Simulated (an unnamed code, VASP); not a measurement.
# Al2O3 (R-3c): VASP beside the unnamed code

Wanted: the spread between two codes on one cell, functional and k mesh. Of the first pair: The structure shown is the start of the unnamed-code relaxation below; VASP solves that cell, so the two are compared at the walk's first step.

Method: plane waves, with VASP 6.6.1 beside it; PBE0 form with 30.2 % exact exchange, in the unnamed code.

## 1. The structure

The structure is trigonal, space group R-3c (No. 167). The conventional cell has a = 4.809 Å, b = 4.809 Å, c = 13.125 Å, α = 90.00°, β = 90.00°, γ = 120.00°. Nearest to Al lie 6 O at 1.87 to 1.99 Å. O has 4 Al at 1.87 to 1.99 Å nearest. Farther neighbours and most contacts between anions are not listed.

## 2. The unnamed code: relaxation, PBE0 form with 30.2 % exact exchange

The unnamed code runs on its default PAW (the set named soft_2) files.

The two programs are compared at the cell with which this relaxation starts, whose forces are those of its first step.

input.yaml reads:

```yaml
crystal:
  lattice:
    - [4.80856007, 0.0, 0.0]
    - [-2.404280035, 4.164335175, 0.0]
    - [0.0, 0.0, 13.12487176]
  atoms:
    - { symbol: Al, position: [0.0, 0.0, 0.647875] }
    - { symbol: Al, position: [0.333333, 0.666667, 0.314542] }
    - { symbol: Al, position: [0.666667, 0.333333, 0.981209] }
    - { symbol: Al, position: [0.0, 0.0, 0.852125] }
    - { symbol: Al, position: [0.333333, 0.666667, 0.518791] }
    - { symbol: Al, position: [0.666667, 0.333333, 0.185458] }
    - { symbol: Al, position: [0.0, 0.0, 0.147875] }
    - { symbol: Al, position: [0.333333, 0.666667, 0.814542] }
    - { symbol: Al, position: [0.666667, 0.333333, 0.481209] }
    - { symbol: Al, position: [0.0, 0.0, 0.352125] }
    - { symbol: Al, position: [0.333333, 0.666667, 0.018791] }
    - { symbol: Al, position: [0.666667, 0.333333, 0.685458] }
    - { symbol: O, position: [0.027169, 0.666667, 0.416667] }
    - { symbol: O, position: [0.360502, 0.333333, 0.083333] }
    - { symbol: O, position: [0.693836, 0.0, 0.75] }
    - { symbol: O, position: [0.027169, 0.360502, 0.916667] }
    - { symbol: O, position: [0.360502, 0.027169, 0.583333] }
    - { symbol: O, position: [0.693836, 0.693836, 0.25] }
    - { symbol: O, position: [0.306164, 0.306164, 0.75] }
    - { symbol: O, position: [0.639498, 0.972831, 0.416667] }
    - { symbol: O, position: [0.972831, 0.639498, 0.083333] }
    - { symbol: O, position: [0.0, 0.693836, 0.75] }
    - { symbol: O, position: [0.333333, 0.360502, 0.416667] }
    - { symbol: O, position: [0.666667, 0.027169, 0.083333] }
    - { symbol: O, position: [0.0, 0.306164, 0.25] }
    - { symbol: O, position: [0.333333, 0.972831, 0.916667] }
    - { symbol: O, position: [0.666667, 0.639498, 0.583333] }
    - { symbol: O, position: [0.306164, 0.0, 0.25] }
    - { symbol: O, position: [0.639498, 0.666667, 0.916667] }
    - { symbol: O, position: [0.972831, 0.333333, 0.583333] }
basis:
  ecutwfc: 420.0
  ecutrho_ratio: 4
  xc_grid: 2
  fft_grid_basis: typed
  precision: f64
kpoints:
  mp_grid: { grid: [2, 2, 1] }
hamiltonian:
  xc: { preset: pbe0, exx: 0.302 }
  pseudopotentials: { kind: paw }
scf:
  max_iter: 60
  occupations: { method: fixed }
relax:
  f_tol: 0.03
  max_steps: 45
output:
  forces: true
checkpoint:
  write: "../host.hrelax.run"
  compress: false
  write_wavefunctions: true
  write_every: 100000
```

Run with:

```console
$ dft run input.yaml --threads 32 --pin off --max-ram 131891MiB --backend cuda --events-out ev --progress --plain --runs-dir out
```

Numbers of over 12 decimals in the logs are rounded to 6 here.

What it wrote:

```text
Warning: the atoms were moved onto the symmetric positions of the space group found under crystal.symmetry.tolerance 1.0e-5 (fractional; no operation is sought that the atoms, as they stand in a round, miss by more than twice it, and no atom is moved by as much as it), and the run uses the moved positions. Before a round's move an operation carried an atom to 9.18e-6 Å from where it should land, the largest such dist
Engine: dft, aarch64-unknown-linux-gnu
Pseudopotentials: kind: paw
Pseudopotential: Al, paw, valence charge 3, recommended cutoff 420 eV (normal), Al.paw
Pseudopotential: O, paw, valence charge 6, recommended cutoff 420 eV (normal), O.paw
Functional definition: unnamed
  parameter a_1 = 0.302
  exchange = (1 - a_1)*pbe_x + a_1*exact_x
  correlation = pbe_c
davidson cushion auto → on  (no smearing: the cushion is to keep the highest requested band from converging to the state above it; pin scf.eigensolver.cushion to override)
[...]
Crystal: 30 atoms, lattice volume = 262.818 Å³
Basis set: ecut = 420 eV, 5107 PW (Γ), exchange–correlation on 72×72×180 points (8 copies of the dense FFT grid, shifted against one another)
Bands: 102, of which v1, the nominal top of the filled ones, is band 72 counted from 1 (71 counted from 0)
Symmetry: 36 space group operations
Space group: R-3c (ITA 167), of the structure as read, at distance tolerance 6.4e-5 Å
k-points: 2 of 4
Non-local potential: Al, projectors of the file, l = 0: 2, l = 1: 2, l = 2: 1
Non-local potential: O, projectors of the file, l = 0: 2, l = 1: 2, l = 2: 1
PAW form: soft (Blöchl's): semilocal exchange-correlation on the pseudo side does not see the compensation charge
PAW frozen core: Al, regenerated for the run's functional, and the local potential with it (the file was generated under x = pbe(κ = 0.804, μ = 0.219515), c = pbe(β = 0.066725))
PAW frozen core: O, regenerated for the run's functional, and the local potential with it (the file was generated under x = pbe(κ = 0.804, μ = 0.219515), c = pbe(β = 0.066725))
PAW one-centre angular grid: Al, 110 points (default); XC on 64 Gauss nodes
PAW one-centre angular grid: O, 110 points (default); XC on 64 Gauss nodes
Initial density: superposition of atomic densities (neutral atoms: chi_scale 0, normalization atom), corrected by the library's trained network
Initial wavefunctions: pseudopotential atomic-orbital guess
[...]
Functional: x = pbe(κ = 0.804, μ = 0.219515), c = pbe(β = 0.066725), warm-up for x = 0.698 pbe(κ = 0.804, μ = 0.219515) + 0.302 exact, c = pbe(β = 0.066725)
SCF iter   1: F=—  HF=-16708.743978 eV  |Δ(HF+E_count)|=         —  Δρ=1.59e-3  dr2=2.86e-3  Hψ=1095
preconditioner: auto → none  [insulator: Δε(μ)=5.858 eV  Ē_g=17.244 eV  n_scr=64 (ndim 8)  ℏωp=27.5 eV  f_vac=0.000]
SCF iter   2: F=—  HF=-16708.752270 eV  |Δ(HF+E_count)|=   8.29e-3  Δρ=7.70e-4  dr2=3.64e-4  Hψ=826
[...]
SCF iter   6: F=-16708.754102 eV  HF=-16708.754102 eV  |Δ(HF+E_count)|=   3.78e-7  Δρ=9.77e-7  dr2=1.10e-9  Hψ=677
SCF 1 converged in 6 iterations: F = -16708.754102 eV  dr2 = 1.10e-9
  greatest PAW one-centre occupation: 0.858 electrons in one spin orbital (limit 2), on the O atom at site 14 (counted from 0), in its partial waves of l = 0
[...]
Exchange kernel: α = 0.3020, full range, Wigner–Seitz truncation, v(0) = 3503.7252 eV·Å³, q-mesh 2×2×1, nearest image of the exchange supercell L = 9.62 Å, pair-density grid 27×27×72, without the augmentation charges, whose exchange is taken in its separable form by FFT convolution over the k-point mesh (sized by the pseudopotential files, 30×30×90 at the most), smooth part of the exact exchange by density-matrix con
Frozen-core exchange: fock
iter 1 solved again at ethr=5.63e-5 eV; its pass at ethr=1.00e-1 eV (dr2=8.10e-2 eV) is discarded
SCF iter   1: F=—  HF=-16718.023902 eV  |Δ(HF+E_count)|=         —  Δρ=8.41e-3  dr2=1.05e-1  Hψ=1209
preconditioner: auto → none  [insulator: Δε(μ)=8.965 eV  Ē_g=21.272 eV  n_scr=64 (ndim 8)  ℏωp=27.5 eV  f_vac=0.000]
SCF iter   2: F=—  HF=-16717.980363 eV  |Δ(HF+E_count)|=   4.35e-2  Δρ=4.40e-3  dr2=2.90e-2  Hψ=454
[...]
SCF iter   6: F=-16718.062975 eV  HF=-16718.062975 eV  |Δ(HF+E_count)|=   5.61e-7  Δρ=5.14e-5  dr2=2.50e-5  Hψ=466
SCF 2 stopped early in 6 iterations: F = -16718.062975 eV  dr2 = 2.50e-5
  Residual-converged pass: ⟨swp⟩=4.0  Hψ=561  notcnv=0  max |occ|·‖R‖ = 6.6e-6 eV (tolerance 6.7e-6 eV)  dr2=2.48e-5  dr2_onsite=6.09e-7  max |Δocc| = 0.0e0
  greatest PAW one-centre occupation: 0.861 electrons in one spin orbital (limit 2), on the O atom at site 29 (counted from 0), in its partial waves of l = 0
hybrid outer 1: dexx = +1.055e-1 eV, tail = 2.04e-4 eV
[...]
Exchange kernel: α = 0.3020, full range, Wigner–Seitz truncation, v(0) = 3503.7252 eV·Å³, q-mesh 2×2×1, nearest image of the exchange supercell L = 9.62 Å, pair-density grid 27×27×72, without the augmentation charges, whose exchange is taken in its separable form by FFT convolution over the k-point mesh (sized by the pseudopotential files, 30×30×90 at the most), smooth part of the exact exchange by density-matrix con
Frozen-core exchange: fock
SCF iter   1: F=—  HF=-16718.064124 eV  |Δ(HF+E_count)|=         —  Δρ=1.01e-4  dr2=2.70e-5  Hψ=492
[...]
SCF iter   4: F=-16718.064121 eV  HF=-16718.064121 eV  |Δ(HF+E_count)|=   6.02e-8  Δρ=4.77e-6  dr2=3.30e-8  Hψ=571
SCF 3 converged in 4 iterations: F = -16718.064121 eV  dr2 = 3.30e-8
  Residual-converged pass: ⟨swp⟩=2.0  Hψ=390  notcnv=0  max |occ|·‖R‖ = 5.3e-6 eV (tolerance 6.7e-6 eV)  dr2=3.33e-8  dr2_onsite=3.17e-9  max |Δocc| = 0.0e0
hybrid outer 2: dexx = +4.285e-6 eV, tail = 1.52e-7 eV, Δε = 2.89e-3 eV (about 9.34e-5 eV left of the loop's levels), ΔF = 3.61e-3 eV/Å (tail 4.39e-4)
relax step   1: F+E_penalty+E_count = -16718.06412124 eV  Δ(F+E_penalty+E_count) = +0.000e0 eV  max|allowed force component| = 3.963e-2 eV/Å  Δτ_max = 0.0000 Å  (16 SCF iters, accepted)
[...]
relax step   2: F+E_penalty+E_count = -16718.06454571 eV  Δ(F+E_penalty+E_count) = -4.245e-4 eV  max|allowed force component| = 3.370e-2 eV/Å  Δτ_max = 0.0009 Å  (8 SCF iters, accepted)
[...]
relax step   3: F+E_penalty+E_count = -16718.06499886 eV  Δ(F+E_penalty+E_count) = -4.532e-4 eV  max|allowed force component| = 1.790e-2 eV/Å  Δτ_max = 0.0009 Å  (10 SCF iters, accepted)
hybrid SCF converged: 2 outer / 10 inner (+0 warm-up), last move |dexx| = 3.16e-7 eV, tail = 4.66e-8 eV
Stability not checked: this state was not tested for a lower state beside it, because the functional holds exact exchange (a hybrid, or Hartree-Fock), whose exchange loop this test does not read (fock_operator; see scf.lower_state_search)
Free energy (F): -16718.064999 eV
Frozen-core exchange: fock
Harris-Foulkes:  -16718.064999 eV  (|F-HF|=1.37e-8)
Internal energy: -16718.064999 eV  (E = F + TS)
E sigma→0 (E₀):  -16718.064999 eV
Fermi energy:    5.338376 eV
--- Per-component energies (eV) ---
  E_band       = -224.618102
  E_kinetic    = 3556.874256
  E_local      = -6033.788549  (includes V_loc(G=0)·N_el)
  E_nonlocal   = 942.578335
  E_hartree    = 2245.946617
  E_xc         = -1334.198027
  E_vxc        = -1516.653355  (∫ρ·V_xc dr)
  E_exx        = -564.820617  (= α·E_x^exact, valence–valence)
  E_paw        = -8410.520072  (= ΣΔE_a)
  E_vpaw       = -535.928709  (= ΣTr[D̂ρ^β])
  E_aug_tail   = 0.044999  (compensation charges beyond the density's cutoff)
  E_ewald      = -7118.994031
  E_core_change = -1.187908  (= ΣΔE_core)
  E_smearing   = -0.000000  (= −TS)
  E_closure    = -0.000001  (closes the sum)
  Σ components = -16718.064999   (vs F -16718.064999, Δ=-3.64e-12)
--- Forces (eV/Å), atoms counted from 1 ---
  atom   1  Al     0.00000000     0.00000000     0.01790210
  atom   2  Al     0.00000000     0.00000000     0.01790210
  atom   3  Al     0.00000000     0.00000000     0.01790210
  atom   4  Al     0.00000000    -0.00000000    -0.01790210
  atom   5  Al     0.00000000    -0.00000000    -0.01790210
  atom   6  Al     0.00000000    -0.00000000    -0.01790210
  [... 24 more lines of this table ...]
  max |Σ_I F_I| component: 5.01e-18 eV/Å
--- Band table (eV) ---
  k-point 0: bands = ["-15.6481", "-15.1697", "-15.1697", "-14.0271", "-14.0271", "-13.3082", "-13.0269", "-13.0269", "-12.9598", "-12.9598", "-12.9598", "-12.9598", "-12.7980", "-12.7980", "-12.7980"
  k-point 1: bands = ["-14.5899", "-14.5899", "-14.4682", "-14.2163", "-14.2163", "-13.7886", "-13.5831", "-13.3945", "-13.2530", "-13.2530", "-13.1820", "-13.1820", "-13.1404", "-12.8776", "-12.8776"
  guard bands above this table: 10 of the run's 102 bands. The solve was not asked for them (output.publish_guard_bands: true or output.eigenvalues: true publishes all)
--- Relaxed structure (3 steps of the walk, 3 accepted, 0 SCFs on fresh bases) ---
  F+E_penalty+E_count = -16718.06499886 eV   max|allowed force component| = 1.790e-2 eV/Å
  atoms:
    - { symbol: Al, position: [0, 0, 0.647939] }
    - { symbol: Al, position: [0.333333, 0.666667, 0.314605] }
    - { symbol: Al, position: [0.666667, 0.333333, 0.981272] }
    - { symbol: Al, position: [0, 0, 0.852061] }
    - { symbol: Al, position: [0.333333, 0.666667, 0.518728] }
    - { symbol: Al, position: [0.666667, 0.333333, 0.185395] }
  [... 24 more lines of this table ...]
```

Elapsed: 4.3 s, on 1 × NVIDIA GB200 with 32 threads of Arm Neoverse V2, shared host; peak memory 1.7 GiB.

[end of part 1 of 3]

[Lines on the potential files, build, host, timing and source positions are cut from VASP's logs without a mark.]

[Logs are printed without paths, hosts, clocks, repeated set-up lines and the standing remarks that a program may print on its own settings, such as how far it seeks lower states.]

[Hosts, paths, dates, database ids (printed as entryN), source tags and the programs' standing remarks are cut or masked in the printed files.]

[VASP runs that did not converge can be left out without a line of their own.]
